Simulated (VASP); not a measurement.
# InRh (Pm-3m) in VASP: notebook

InRh is run at these levels: PBEsol; tasks: single point.

Everything below comes from runs of VASP 6.6.1. Logs are shortened: lines on timing, memory, paths and dates and some standing lists are left out, and cuts for length are marked.

## Step 1: The cell of the first run

It takes space group Pm-3m (No. 221, cubic). Conventional cell: a = 3.196 Å, b = 3.196 Å, c = 3.196 Å, α = 90.00°, β = 90.00°, γ = 90.00°. In (site symmetry m-3m) has 8 Rh at 2.77 Å and 6 In at 3.20 Å within 3.6 Å. Rh (site symmetry m-3m) has 8 In at 2.77 Å and 6 Rh at 3.20 Å within 3.6 Å.

## Step 2: Single point, PBEsol

Input file INCAR:

```
ALGO = Normal ; EDIFF = 1E-6
ENCUT = 500 ; GGA = PS
GGA_COMPAT = F ; ISIF = 2
ISMEAR = 0 ; LASPH = T
LCHARG = T ; LELF = T
LREAL = F ; LVHAR = T
LWAVE = F ; NBANDS = 21
NELM = 120 ; PREC = Accurate
SIGMA = 0.05
```

Input file KPOINTS:

```
k-points
0
Gamma
  10 10 10
```

Input file POSCAR:

```
InRh
1.0
    3.1960000000      0.0000000000      0.0000000000
    0.0000000000      3.1960000000      0.0000000000
    0.0000000000      0.0000000000      3.1960000000
In Rh
1 1
Direct
    0.5000000000      0.5000000000      0.5000000000
    0.0000000000      0.0000000000      0.0000000000
```

Potentials or basis: VASP PAW PBE potentials, release 64 (In_d, Rh_pv).

Command:

```
> cat potpaw_PBE.64/In_d/POTCAR potpaw_PBE.64/Rh_pv/POTCAR > POTCAR
> mpirun -np 1 vasp_std > vasp.out
```

OUTCAR:

```text
EDIFF = 1E-6
   ENCUT = 500
   GGA = PS
   ISIF = 2
   ISMEAR = 0
   LASPH = T
   LREAL = F
   NELM = 120
   PREC = Accurate

 ion  position               nearest neighbor table
   1  0.500  0.500  0.500-   2 2.77   2 2.77   2 2.77   2 2.77   2 2.77   2 2.77   2 2.77   2 2.77

   2  0.000  0.000  0.000-   1 2.77   1 2.77   1 2.77   1 2.77   1 2.77   1 2.77   1 2.77   1 2.77

  LATTYP: Found a simple cubic cell.
 ALAT       =     3.1960000000

  Lattice vectors:

 A1 = (   3.1960000000,   0.0000000000,   0.0000000000)
 A2 = (   0.0000000000,   3.1960000000,   0.0000000000)
 A3 = (   0.0000000000,   0.0000000000,   3.1960000000)

Analysis of symmetry for initial positions (statically):
=====================================================================
 Subroutine PRICEL returns:
 Original cell was already a primitive cell.

 Routine SETGRP: Setting up the symmetry group for a
 simple cubic supercell.

 Subroutine GETGRP returns: Found 48 space group operations
 (whereof 48 operations were pure point group operations)
 out of a pool of 48 trial point group operations.

The static configuration has the point symmetry O_h .

Analysis of symmetry for dynamics (positions and initial velocities):
=====================================================================
 Subroutine PRICEL returns:
 Original cell was already a primitive cell.

 Routine SETGRP: Setting up the symmetry group for a
 simple cubic supercell.

 Subroutine GETGRP returns: Found 48 space group operations
 (whereof 48 operations were pure point group operations)
 out of a pool of 48 trial point group operations.

The dynamic configuration has the point symmetry O_h .

 Subroutine INISYM returns: Found 48 space group operations
 (whereof 48 operations are pure point group operations),
 and found     1 'primitive' translations

----------------------------------------------------------------------------------------

                                     Primitive cell

  volume of cell :      32.6453

  direct lattice vectors                    reciprocal lattice vectors
     3.196000000  0.000000000  0.000000000     0.312891114  0.000000000  0.000000000
     0.000000000  3.196000000  0.000000000     0.000000000  0.312891114  0.000000000
     0.000000000  0.000000000  3.196000000     0.000000000  0.000000000  0.312891114

  length of vectors
[... 72 lines left out ...]
 SYSTEM =  unknown system
   PREC   = accura    normal or accurate (medium, high low for compatibility)
   ISTART =      0    job   : 0-new  1-cont  2-samecut
   ICHARG =      2    charge: 1-file 2-atom 10-const
   ISPIN  =      1    spin polarized calculation?
   LNONCOLLINEAR =      F non collinear calculations
   LSORBIT =      F    spin-orbit coupling
   LASPH  =      T    aspherical Exc in radial PAW
   ENCUT  =  500.0 eV  36.75 Ry    6.06 a.u.   5.83  5.83  5.83*2*pi/ulx,y,z
   NELM   =    120;   NELMIN=  2; NELMDL= -5     # of ELM steps
   EDIFF  = 0.1E-05   stopping-criterion for ELM
   LREAL  =      F    real-space projection
   EDIFFG = 0.1E-04   stopping-criterion for IOM
   NSW    =      0    number of steps for IOM
   IBRION =     -1    ionic relax: 0-MD 1-quasi-New 2-CG
   NFREE  =      0    steps in history (QN), initial steepest desc. (CG)
   ISIF   =      2    stress and relaxation
   ISYM   =      2    0-nonsym 1-usesym 2-fastsym
   POTIM  = 0.5000    time-step for ionic-motion
   TEBEG  =    0.0;   TEEND  =   0.0 temperature during run
   PSTRESS=    0.0 pullay stress
   NELECT =      28.0000    total number of electrons
   NUPDOWN=      -1.0000    fix difference up-down
   EMIN   =  10.00;   EMAX   =-10.00  energy-range for DOS
   EFERMI =   0.00;   METHOD = LEGACY
   ISMEAR =     0;   SIGMA  =   0.05  broadening in eV -4-tet -1-fermi 0-gaus
   EFERMI_NEDOS =   21; number of points for ismear=-14 and -15
   IALGO  =     38    algorithm
   IMIX   =      4    mixing-type and parameters
     AMIX     =   0.40;   BMIX     =  1.00
     AMIX_MAG =   1.60;   BMIX_MAG =  1.00
  volume/ion in A,a.u.               =      16.32       110.15
  Fermi-wavevector in a.u.,A,eV,Ry     =   1.555443  2.939361 32.917971  2.419403
  Thomas-Fermi vector in A             =   2.659383
   LORBIT       =      0    0 simple, 1 ext, 2 COOP (PROOUT), +10 PAW based schemes
   GGA     = PS    functional components
   LHFCALC =     F    Hartree Fock is set to
   AEXX    =    0.0000 exact exchange contribution
   IVDW    =     0    specifies the selected vdW correction
   LEPSILON=     F    determine dielectric tensor
   LRPA    =     F    only Hartree local field effects (RPA)
 non-spin polarized calculation
 Gauss-broadening in eV      SIGMA  =   0.05
  energy-cutoff  :      500.00
  volume of cell :       32.65
 maximum number of plane-waves:       852
 NGX is ok and might be reduce to    24
   NGX = 11   NGY = 11   NGZ = 11

 number of electron      28.0000003 magnetization

 Free energy of the ion-electron system (eV)
  ---------------------------------------------------
  ext. energy  EPLUGINS =         0.00000000
  ---------------------------------------------------
  free energy    TOTEN  =       -11.97236739 eV

  energy without entropy =      -11.96884109  energy(sigma->0) =      -11.97060424

 E-fermi :  11.4800     XC(G=0): -12.9644

 val. band max:       11.4767008589   @ k =   0.5000   0.3000   0.1000
 cond. band min:      11.4815820990   @ k =   0.5000   0.1000   0.0000
 fundamental gap:      0.0048812400
 Fermi energy:        11.4799596921

 k-point     1 :       0.0000    0.0000    0.0000
  band No.  band energies     occupation
      1     -34.6203      2.00000
      2     -34.6203      2.00000
      3     -34.6203      2.00000
      4      -3.4807      2.00000
      5      -3.4807      2.00000
      6      -2.9714      2.00000
[... 565 lines left out ...]
     20      24.6154      0.00000
     21      25.6349      0.00000

 [... further k-points ...]
[... 5 lines left out ...]
  --------------------------------------------------------------------------------------
  -------------------------------------------------------------------------------------
  Total       -0.1885284     -0.1885284     -0.1885284      0.0000000      0.0000000     -0.0000000
  in kB       -9.2526680     -9.2526680     -9.2526680      0.0000000      0.0000000     -0.0000000
  external PRESSURE =      -9.2526680 kB  Pullay stress =       0.0000000 kB

 VOLUME and BASIS-vectors are now :
 -----------------------------------------------------------------------------
  energy-cutoff  :      500.00
  volume of cell :       32.65
      direct lattice vectors                 reciprocal lattice vectors
     3.196000000  0.000000000  0.000000000     0.312891114  0.000000000  0.000000000
     0.000000000  3.196000000  0.000000000     0.000000000  0.312891114  0.000000000
     0.000000000  0.000000000  3.196000000     0.000000000  0.000000000  0.312891114

 POSITION                                       TOTAL-FORCE (eV/Angst)
 -----------------------------------------------------------------------------------
      1.59800      1.59800      1.59800         0.000000      0.000000      0.000000
      0.00000      0.00000      0.00000         0.000000      0.000000      0.000000
 -----------------------------------------------------------------------------------
    total drift:                                0.000000      0.000000     -0.000000

  FREE ENERGIE OF THE ION-ELECTRON SYSTEM (eV)
  ---------------------------------------------------
  free  energy   TOTEN  =       -11.9723673915 eV

  energy  without entropy=      -11.9688410949  energy(sigma->0) =      -11.97060424
```

stdout:

```text
POSCAR found type information on POSCAR InRh
 POSCAR found :  2 types and       2 ions
 scaLAPACK will be used
 -----------------------------------------------------------------------------
|                                                                             |
|                                                                             |
|     You enforced a specific xc type in the INCAR file but a different       |
|     I HOPE YOU KNOW WHAT YOU ARE DOING!                                     |
|                                                                             |
 -----------------------------------------------------------------------------

 LDA part: xc-table for (Slater+PW92), standard interpolation
 POSCAR, INCAR and KPOINTS ok, starting setup
 FFT: planning ... GRIDC
 FFT: planning ... GRID_SOFT
 FFT: planning ... GRID
 WAVECAR not read
 entering main loop
```

Run time: 51 s. Hardware: 1 thread of AMD EPYC 7R13, shared host; peak memory 0.13 GiB.

Results:

```yaml
Free_energy: -11.9724 eV
Pressure: -0.9 GPa
Band_gap_on_the_k_mesh: zero (band 14 reaches 12.93 eV, above the bottom of band 15 at 10.93 eV)
```

Caveat: the PAW data sets were made with another functional, which shifts forces and pressure a little; spin-orbit coupling is left out, which moves the levels of the heavy elements.

## Step 3: Single point, PBEsol

This run uses another cell than the first one, of 19.59 Å³/atom, 1.200 times its volume.

Input file INCAR:

```
SYSTEM = InRh
PREC = Accurate
ENCUT = 500
EDIFF = 1E-6
ISMEAR = 0
SIGMA = 0.05
LREAL = .False.
LASPH = .True.
NELM = 120
ALGO = Normal
ISIF = 2
LWAVE = .False.
LCHARG = .True.
GGA = PS
LELF = .True.
LVHAR = .True.
NBANDS = 21
GGA_COMPAT = .False.
```

Input file KPOINTS:

```
Automatic mesh
0
Gamma
  10 10 10
  0 0 0
```

Input file POSCAR:

```
InRh
1.0
    3.3962567871      0.0000000000      0.0000000000
    0.0000000000      3.3962567871      0.0000000000
    0.0000000000      0.0000000000      3.3962567871
In Rh
1 1
Direct
    0.5000000000      0.5000000000      0.5000000000
    0.0000000000      0.0000000000      0.0000000000
```

Potentials or basis: VASP PAW PBE potentials, release 64 (In_d, Rh_pv).

Command:

```
> cat potpaw_PBE.64/In_d/POTCAR potpaw_PBE.64/Rh_pv/POTCAR > POTCAR
> mpirun -np 1 vasp_std > vasp.out
```

Wall time 75 s (1 thread of AMD EPYC 7R13, shared host); peak memory 0.16 GiB.

It converged, with:

| Quantity | Value |
| --- | --- |
| Free energy | -11.4663 eV |
| Pressure | -20.0 GPa |
| Band gap on the k mesh | zero (band 14 reaches 9.38 eV, above the bottom of band 15 at 8.27 eV) |

Levels at points of the mesh, in eV from the Fermi level:
```tsv
k point	band 10	band 11	band 12	band 13	band 14	band 15	band 16	band 17	band 18	band 19
(0.00, 0.00, 0.00)	-2.61	-2.61	-0.97	-0.97	-0.97	4.18	4.18	4.18	8.49	10.40
(0.50, 0.00, 0.00)	-5.07	-2.53	-2.00	-2.00	-1.02	0.00	9.06	9.06	9.51	10.14
(0.50, 0.50, 0.00)	-2.37	-1.76	-1.76	-1.42	-1.42	-0.43	1.91	2.84	8.68	11.07
(0.50, 0.50, 0.50)	-3.71	-3.71	-0.50	-0.39	-0.39	3.91	3.91	3.91	4.78	4.78
```

Caveat: the PAW data sets were made with another functional, which shifts forces and pressure a little; spin-orbit coupling is left out, which moves the levels of the heavy elements.
